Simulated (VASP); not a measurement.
# ZrHg (P4mm) in VASP: a series of runs

Runs on ZrHg. Level: PBEsol. Tasks: single point.

Program: VASP 6.6.1. These are calculated values, not measurements. Logs are shortened: lines on timing, memory, paths and dates and some standing lists are left out, and cuts for length are marked.

### Step 1. The cell of the first run

It takes space group P4mm (No. 99, tetragonal). The conventional cell has a = 3.147 Å, b = 3.147 Å, c = 4.170 Å, α = 90.00°, β = 90.00°, γ = 90.00°. Around Zr (site symmetry 4mm) lie 8 Hg at 3.00 to 3.10 Å and 4 Zr at 3.15 Å. Around Hg (site symmetry 4mm) lie 8 Zr at 3.00 to 3.10 Å and 4 Hg at 3.15 Å.

### Step 2. Single point, PBEsol

The input, INCAR:

```
SYSTEM = ZrHg
PREC = Accurate ; ENCUT = 520
EDIFF = 1E-6 ; ISMEAR = 0
SIGMA = 0.15 ; LREAL = .False.
LASPH = .True. ; NELM = 100
ALGO = Fast ; ISIF = 2
LWAVE = .False. ; LCHARG = .False.
GGA = PS ; NBANDS = 19
```

The input, KPOINTS:

```
regular mesh
0
Gamma
  16 16 12
  0 0 0
```

The input, POSCAR:

```
ZrHg
1.0
    3.1470000000      0.0000000000      0.0000000000
    0.0000000000      3.1470000000      0.0000000000
    0.0000000000      0.0000000000      4.1700000000
Zr Hg
1 1
Direct
    0.5000000000      0.5000000000      0.5000000000
    0.0000000000      0.0000000000     -0.0179856115
```

Potentials or basis: VASP PAW PBE potentials, release 64 (Zr_sv, Hg).

The run is started by

```console
$ cat potpaw_PBE.64/Zr_sv/POTCAR potpaw_PBE.64/Hg/POTCAR > POTCAR
$ mpirun -np 1 vasp_std > vasp.out
```

OUTCAR:

```text
SYSTEM = ZrHg
   PREC = Accurate
   ENCUT = 520
   EDIFF = 1E-6
   ISMEAR = 0
   LREAL = .False.
   LASPH = .True.
   NELM = 100
   ISIF = 2
   GGA = PS

 ion  position               nearest neighbor table
   1  0.500  0.500  0.500-   2 3.00   2 3.00   2 3.00   2 3.00   2 3.10   2 3.10   2 3.10   2 3.10

   2  0.000  0.000  0.982-   1 3.00   1 3.00   1 3.00   1 3.00   1 3.10   1 3.10   1 3.10   1 3.10

  LATTYP: Found a simple tetragonal cell.
 ALAT       =     3.1470000000
 C/A-ratio  =     1.3250714967

  Lattice vectors:

 A1 = (   3.1470000000,   0.0000000000,   0.0000000000)
 A2 = (   0.0000000000,   3.1470000000,   0.0000000000)
 A3 = (   0.0000000000,   0.0000000000,   4.1700000000)

Analysis of symmetry for initial positions (statically):
=====================================================================
 Subroutine PRICEL returns:
 Original cell was already a primitive cell.

 Routine SETGRP: Setting up the symmetry group for a
 simple tetragonal supercell.

 Subroutine GETGRP returns: Found  8 space group operations
 (whereof  8 operations were pure point group operations)
 out of a pool of 16 trial point group operations.

The static configuration has the point symmetry C_4v.

Analysis of symmetry for dynamics (positions and initial velocities):
=====================================================================
 Subroutine PRICEL returns:
 Original cell was already a primitive cell.

 Routine SETGRP: Setting up the symmetry group for a
 simple tetragonal supercell.

 Subroutine GETGRP returns: Found  8 space group operations
 (whereof  8 operations were pure point group operations)
 out of a pool of 16 trial point group operations.

The dynamic configuration has the point symmetry C_4v.

 Subroutine INISYM returns: Found  8 space group operations
 (whereof  8 operations are pure point group operations),
 and found     1 'primitive' translations

----------------------------------------------------------------------------------------

                                     Primitive cell

  volume of cell :      41.2980

  direct lattice vectors                    reciprocal lattice vectors
     3.147000000  0.000000000  0.000000000     0.317762949  0.000000000  0.000000000
     0.000000000  3.147000000  0.000000000     0.000000000  0.317762949  0.000000000
     0.000000000  0.000000000  4.170000000     0.000000000  0.000000000  0.239808153

  length of vectors
     3.147000000  3.147000000  4.170000000     0.317762949  0.317762949  0.239808153

  position of ions in fractional coordinates (direct lattice)
     0.500000000  0.500000000  0.500000000
     0.000000000  0.000000000  0.982014388

  ion indices of the primitive-cell ions
   primitive index   ion index
                 1           1
                 2           2

----------------------------------------------------------------------------------------

 KPOINTS: regular mesh

Automatic generation of k-mesh.
 Grid dimensions read from file:
 generate k-points for:   16   16   12

 Generating k-lattice:

  Cartesian coordinates                     Fractional coordinates (reciprocal lattice)
     0.019860184  0.000000000  0.000000000     0.062500000  0.000000000  0.000000000
     0.000000000  0.019860184  0.000000000     0.000000000  0.062500000  0.000000000
     0.000000000  0.000000000  0.019984013     0.000000000  0.000000000  0.083333333

  Length of vectors
     0.019860184  0.019860184  0.019984013

  Shift w.r.t. Gamma in fractional coordinates (k-lattice)
     0.000000000  0.000000000  0.000000000

 Subroutine IBZKPT returns following result:
 ===========================================

 Found    315 irreducible k-points:

 Following reciprocal coordinates:
            Coordinates               Weight
  0.000000  0.000000  0.000000      1.000000
  0.062500  0.000000  0.000000      4.000000
  0.125000  0.000000  0.000000      4.000000
  0.187500  0.000000  0.000000      4.000000
  0.250000  0.000000  0.000000      4.000000
  0.312500  0.000000  0.000000      4.000000
[... 16 lines left out ...]
  0.437500  0.125000  0.000000      8.000000
  0.500000  0.125000  0.000000      4.000000
 [... further k-points ...]
   k-points           NKPTS =    315   k-points in BZ     NKDIM =    315   number of bands    NBANDS=     19
   number of dos      NEDOS =    301   number of ions     NIONS =      2
   total plane-waves  NPLWV =  18432
   dimension x,y,z NGX =    24 NGY =   24 NGZ =   32
   dimension x,y,z NGXF=    48 NGYF=   48 NGZF=   64
   ions per type =               1   1
   NGX,Y,Z   is equivalent  to a cutoff of  12.68, 12.68, 12.76 a.u.
   NGXF,Y,Z  is equivalent  to a cutoff of  25.36, 25.36, 25.51 a.u.
 SYSTEM =  ZrHg
   PREC   = accura    normal or accurate (medium, high low for compatibility)
   ISTART =      0    job   : 0-new  1-cont  2-samecut
   ICHARG =      2    charge: 1-file 2-atom 10-const
   ISPIN  =      1    spin polarized calculation?
   LNONCOLLINEAR =      F non collinear calculations
   LSORBIT =      F    spin-orbit coupling
   LASPH  =      T    aspherical Exc in radial PAW
   ENCUT  =  520.0 eV  38.22 Ry    6.18 a.u.   5.85  5.85  7.75*2*pi/ulx,y,z
   NELM   =    100;   NELMIN=  2; NELMDL= -5     # of ELM steps
   EDIFF  = 0.1E-05   stopping-criterion for ELM
   LREAL  =      F    real-space projection
   EDIFFG = 0.1E-04   stopping-criterion for IOM
   NSW    =      0    number of steps for IOM
   IBRION =     -1    ionic relax: 0-MD 1-quasi-New 2-CG
   NFREE  =      0    steps in history (QN), initial steepest desc. (CG)
   ISIF   =      2    stress and relaxation
   ISYM   =      2    0-nonsym 1-usesym 2-fastsym
   POTIM  = 0.5000    time-step for ionic-motion
   TEBEG  =    0.0;   TEEND  =   0.0 temperature during run
   PSTRESS=    0.0 pullay stress
   NELECT =      24.0000    total number of electrons
   NUPDOWN=      -1.0000    fix difference up-down
   EMIN   =  10.00;   EMAX   =-10.00  energy-range for DOS
   EFERMI =   0.00;   METHOD = LEGACY
   ISMEAR =     0;   SIGMA  =   0.15  broadening in eV -4-tet -1-fermi 0-gaus
   EFERMI_NEDOS =   21; number of points for ismear=-14 and -15
   IALGO  =     68    algorithm
   IMIX   =      4    mixing-type and parameters
     AMIX     =   0.40;   BMIX     =  1.00
     AMIX_MAG =   1.60;   BMIX_MAG =  1.00
  volume/ion in A,a.u.               =      20.65       139.35
  Fermi-wavevector in a.u.,A,eV,Ry     =   1.366162  2.581671 25.393879  1.866397
  Thomas-Fermi vector in A             =   2.492326
   LORBIT       =      0    0 simple, 1 ext, 2 COOP (PROOUT), +10 PAW based schemes
   GGA     = PS    functional components
   LHFCALC =     F    Hartree Fock is set to
   AEXX    =    0.0000 exact exchange contribution
   IVDW    =     0    specifies the selected vdW correction
   LEPSILON=     F    determine dielectric tensor
   LRPA    =     F    only Hartree local field effects (RPA)
 non-spin polarized calculation
 RMM-DIIS sequential band-by-band and
 Gauss-broadening in eV      SIGMA  =   0.15
  energy-cutoff  :      520.00
  volume of cell :       41.30
 maximum number of plane-waves:      1144
 NGX is ok and might be reduce to    24
   NGX = 11   NGY = 11   NGZ = 15

 number of electron      24.0000000 magnetization

 Free energy of the ion-electron system (eV)
  ---------------------------------------------------
  ext. energy  EPLUGINS =         0.00000000
  ---------------------------------------------------
  free energy    TOTEN  =       -10.24666123 eV

  energy without entropy =      -10.22318242  energy(sigma->0) =      -10.23492183

 E-fermi :   7.0809     XC(G=0): -11.8135

 val. band max:        7.0805033066   @ k =   0.1875   0.1875   0.0833
 cond. band min:       7.0811418169   @ k =   0.2500   0.1250   0.2500
 fundamental gap:      0.0006385103
 Fermi energy:         7.0809228079

 k-point     1 :       0.0000    0.0000    0.0000
  band No.  band energies     occupation
      1     -41.7580      2.00000
      2     -19.9327      2.00000
      3     -19.4640      2.00000
      4     -19.4640      2.00000
      5      -1.8376      2.00000
      6      -1.1914      2.00000
[... 11 lines left out ...]
     18      14.8779      0.00000
     19      15.6532      0.00000

 k-point     2 :       0.0625    0.0000    0.0000
  band No.  band energies     occupation
      1     -41.7558      2.00000
      2     -19.9303      2.00000
      3     -19.4891      2.00000
      4     -19.4619      2.00000
      5      -1.7619      2.00000
      6      -1.1600      2.00000
[... 11 lines left out ...]
     18      15.1079      0.00000
     19      16.0950      0.00000

 k-point     3 :       0.1250    0.0000    0.0000
  band No.  band energies     occupation
      1     -41.7493      2.00000
      2     -19.9234      2.00000
      3     -19.5602      2.00000
      4     -19.4561      2.00000
      5      -1.5560      2.00000
      6      -1.0524      2.00000
[... 11 lines left out ...]
     18      15.6966      0.00000
     19      16.4280      0.00000

 k-point     4 :       0.1875    0.0000    0.0000
  band No.  band energies     occupation
      1     -41.7397      2.00000
      2     -19.9131      2.00000
      3     -19.6650      2.00000
      4     -19.4474      2.00000
      5      -1.3168      2.00000
      6      -0.7925      2.00000
[... 407 lines left out ...]
     18      15.5271      0.00000
     19      17.4548      0.00000

 k-point    23 :       0.4375    0.1250    0.0000
  band No.  band energies     occupation
      1     -41.6925      2.00000
      2     -20.0560      2.00000
      3     -19.8604      2.00000
      4     -19.5014      2.00000
      5      -0.7017      2.00000
      6      -0.5830      2.00000
[... 11 lines left out ...]
     18      16.4803      0.00000
     19      17.7931      0.00000

 k-point    24 :       0.5000    0.1250    0.0000
  band No.  band energies     occupation
      1     -41.6902      2.00000
      2     -20.0785      2.00000
      3     -19.8579      2.00000
      4     -19.4991      2.00000
      5      -0.6844      2.00000
      6      -0.6032      2.00000
[... 11 lines left out ...]
     18      17.2963      0.00000
     19      17.7347      0.00000

 [... further k-points ...]

------------------------ aborting loop because EDIFF is reached ----------------------------------------

  FORCE on cell =-STRESS in cart. coord.  units (eV):
  Direction    XX          YY          ZZ          XY          YZ          ZX
  --------------------------------------------------------------------------------------
  -------------------------------------------------------------------------------------
  Total       -0.0861663     -0.0861663      0.1415428      0.0000000     -0.0000000      0.0000000
  in kB       -3.3428604     -3.3428604      5.4912187      0.0000000     -0.0000000      0.0000000
  external PRESSURE =      -0.3981674 kB  Pullay stress =       0.0000000 kB

 VOLUME and BASIS-vectors are now :
 -----------------------------------------------------------------------------
  energy-cutoff  :      520.00
  volume of cell :       41.30
      direct lattice vectors                 reciprocal lattice vectors
     3.147000000  0.000000000  0.000000000     0.317762949  0.000000000  0.000000000
     0.000000000  3.147000000  0.000000000     0.000000000  0.317762949  0.000000000
     0.000000000  0.000000000  4.170000000     0.000000000  0.000000000  0.239808153

 POSITION                                       TOTAL-FORCE (eV/Angst)
 -----------------------------------------------------------------------------------
      1.57350      1.57350      2.08500         0.000000      0.000000     -0.386411
      0.00000      0.00000      4.09500         0.000000     -0.000000      0.386411
 -----------------------------------------------------------------------------------
    total drift:                                0.000000      0.000000      0.000259

  FREE ENERGIE OF THE ION-ELECTRON SYSTEM (eV)
  ---------------------------------------------------
  free  energy   TOTEN  =       -10.2466612334 eV

  energy  without entropy=      -10.2231824248  energy(sigma->0) =      -10.23492183
```

Run time: 3.4 min. Hardware: 1 thread of Intel Xeon Platinum 8259CL at 2.50GHz (Skylake/Cascade Lake), shared host; peak memory 0.36 GiB.

Results:

```
Free energy            : -10.2467 eV
Pressure               : 0.0 GPa
Largest force          : 0.386 eV/Å
Band gap on the k mesh : none (metal or under the smearing width)
```

Forces in eV/Å, atoms in the order of the input:
```
Zr   0.000  0.000 -0.386
Hg   0.000  0.000  0.386
```

Stress tensor (GPa, compression positive):
```
-0.33  0.00  0.00
 0.00 -0.33  0.00
 0.00  0.00  0.55
```

Levels at points of the mesh, in eV from the Fermi level:
```
           k point  band 8  band 9  band 10  band 11  band 12  band 13  band 14  band 15  band 16  band 17
(0.00, 0.00, 0.00)   -7.11   -7.11    -6.68    -0.79    -0.54     1.70     3.34     3.34     4.32     7.80
(0.50, 0.00, 0.00)   -7.18   -6.94    -3.75    -3.74    -1.35    -0.59     1.70     3.11     6.13     7.39
(0.50, 0.50, 0.00)   -7.58   -6.07    -2.99     0.46     0.46     1.72     1.72     1.84     4.63     5.78
(0.00, 0.00, 0.50)   -7.01   -6.66    -6.25    -4.46    -1.14     1.40     1.88     1.88     4.20    11.60
(0.50, 0.00, 0.50)   -7.09   -6.97    -4.29    -1.32    -0.41    -0.12     2.51     3.15     3.38     5.24
(0.50, 0.50, 0.50)   -6.80   -6.06    -2.77    -2.16    -2.16    -0.06     2.89     5.80     6.72     6.72
```

Caveat: the PAW data sets were made with another functional, which shifts forces and pressure a little. The run has no spin-orbit coupling, so splittings on Hg are missing.

(Part 1 of 2 ends here.)
